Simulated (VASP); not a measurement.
Wanted: the native input for a VASP 6.6.1 run.

- Task: electric field gradients
- Functional: PBE
- Potentials or basis: VASP PAW PBE potentials, release 64 (Mg, Cr_pv, O)
- Cutoff: 520 eV
- k mesh: 5 × 5 × 4
- Occupations: fermi-dirac, width 0.02 eV
- Spin: no spin polarisation
- Dipole correction: no
- Further INCAR settings: ALGO = Fast; EDIFF = 1e-08; NBANDS = 50

The structure of MgCrO4 lies in POSCAR:

```
MgCrO4
1.0
    2.7207354755     -4.1417344841      0.0000000000
    2.7207354755      4.1417344841      0.0000000000
    0.0000000000      0.0000000000      6.0849048455
Mg Cr O
2 2 8
Direct
    0.0000000000      0.0000000000      0.0000000000
    0.0000000000      0.0000000000      0.5000000000
    0.6399672645      0.3600327355      0.2500000000
    0.3600327355      0.6399672645      0.7500000000
    0.7517625696      0.2482374304      0.0359101034
    0.2482374304      0.7517625696      0.5359101034
    0.2482374304      0.7517625696      0.9640898966
    0.7517625696      0.2482374304      0.4640898966
    0.2729870133      0.2246347077      0.2500000000
    0.7270129867      0.7753652923      0.7500000000
    0.2246347077      0.2729870133      0.7500000000
    0.7753652923      0.7270129867      0.2500000000
```

The cell comes from a database or a generator and needn't be the stable form of this composition.

The cell isn't the ideal one: volume scaled by 0.97.

The input as run:

INCAR

```
ALGO = Fast
EDIFF = 1E-8
ENCUT = 520
GGA = PE
ISIF = 2
ISMEAR = -1
LASPH = True
LCHARG = False
LEFG = True
LREAL = False
LWAVE = False
NBANDS = 50
NELM = 100
PREC = Accurate
SIGMA = 0.02
```

KPOINTS

```
k-points
0
Gamma
  5 5 4
```

Potentials or basis: VASP PAW PBE potentials, release 64 (Mg, Cr_pv, O).

Command:

```console
$ cat potpaw_PBE.64/Mg/POTCAR potpaw_PBE.64/Cr_pv/POTCAR potpaw_PBE.64/O/POTCAR > POTCAR
$ mpirun -np 1 vasp_std > vasp.out
```

It gave:

| Property | Result |
| --- | --- |
| Pressure | 11.1 GPa |
| Largest force | 1.000 eV/Å |
| Band gap on the k mesh | 2.48 eV, indirect (least direct gap 2.49 eV) |

Caveat: an odd mesh through Γ misses points on the zone boundary, where band edges often lie; forces of over 1 eV/Å show positions far from the minimum, so gaps and moduli don't describe the material at rest.

Run time: 4.2 min on 1 thread of AMD EPYC 9R45 96-Core Processor (Zen 5), on a shared host, peak memory 0.32 GiB.
